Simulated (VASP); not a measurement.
Crystal: NbTe2.

```
CELL_PARAMETERS angstrom
3.72046 0.00000 0.00000
-1.86023 3.22202 0.00000
0.00000 0.00000 7.14827
ATOMIC_POSITIONS crystal
Nb 0.00000 0.00000 0.00000
Te 0.66667 0.33333 0.74563
Te 0.33333 0.66667 0.25437
```

| Item | Value |
| --- | --- |
| Program | VASP 6.6.1 |
| Task | relaxation of cell and atoms |
| Functional | PBEsol |
| Potentials or basis | VASP PAW PBE potentials, release 64 (Nb_sv, Te) |
| Cutoff | 600 eV |
| k mesh | 9 × 9 × 4 |
| Occupations | fermi-dirac, width 0.1 eV |
| Spin | no spin polarisation |

At the start: pressure -3.4 GPa; volume 28.56 Å³/atom.

**Question.** Where does the relaxation end?

**Answer.** Over 15 steps the energy falls by 28.2 meV/atom and the volume is 25.56 Å³/atom (-10.5 %); space group P-3m1 (No. 164, to 0.05 Å).

The path:
```
step  energy change (eV)  largest force (eV/Å)  pressure (GPa)  volume (Å³)
   1              0.0000                0.1319           -3.41        85.69
   2              0.0030                0.9893            4.34        78.36
   3             -0.0440                0.3911            0.06        81.96
   4             -0.0599                0.2122           -0.03        81.14
   5             -0.0630                0.0956           -0.07        80.60
   6             -0.0650                0.0888           -0.11        80.40
   7             -0.0706                0.0691           -0.19        79.78
   8             -0.0796                0.0300           -0.31        78.53
   9             -0.0818                0.0628           -0.23        75.99
  10             -0.0841                0.0009           -0.26        77.23
  11             -0.0842                0.0074           -0.26        77.03
  12             -0.0727                0.2496            2.20        74.68
  13             -0.0844                0.0236            0.02        76.75
  14             -0.0842                0.0431           -0.03        76.54
  15             -0.0845                0.0028            0.01        76.68
```

Final structure:
```
Nb Te
1.0
     3.62686    0.00000    0.00000
    -1.81343    3.14095    0.00000
     0.00000    0.00000    6.73144
Nb Te
1 2
Direct
  0.00000 0.00000 0.00000
  0.66667 0.33333 0.72762
  0.33333 0.66667 0.27238
```

Caveat: the PAW data sets were made with another functional, which shifts forces and pressure a little; this functional lacks dispersion, which binds the layers, so the pressure and a relaxed spacing across them are unreliable.

Run time: the PBEsol cell relaxation behind this (3 atoms in its input) took 10 min of wall time on one MPI rank of AMD EPYC 9R45 (Zen 5). Launch command: `mpirun -np 1 vasp_std > vasp.out`. The host was shared, so the time is rough.
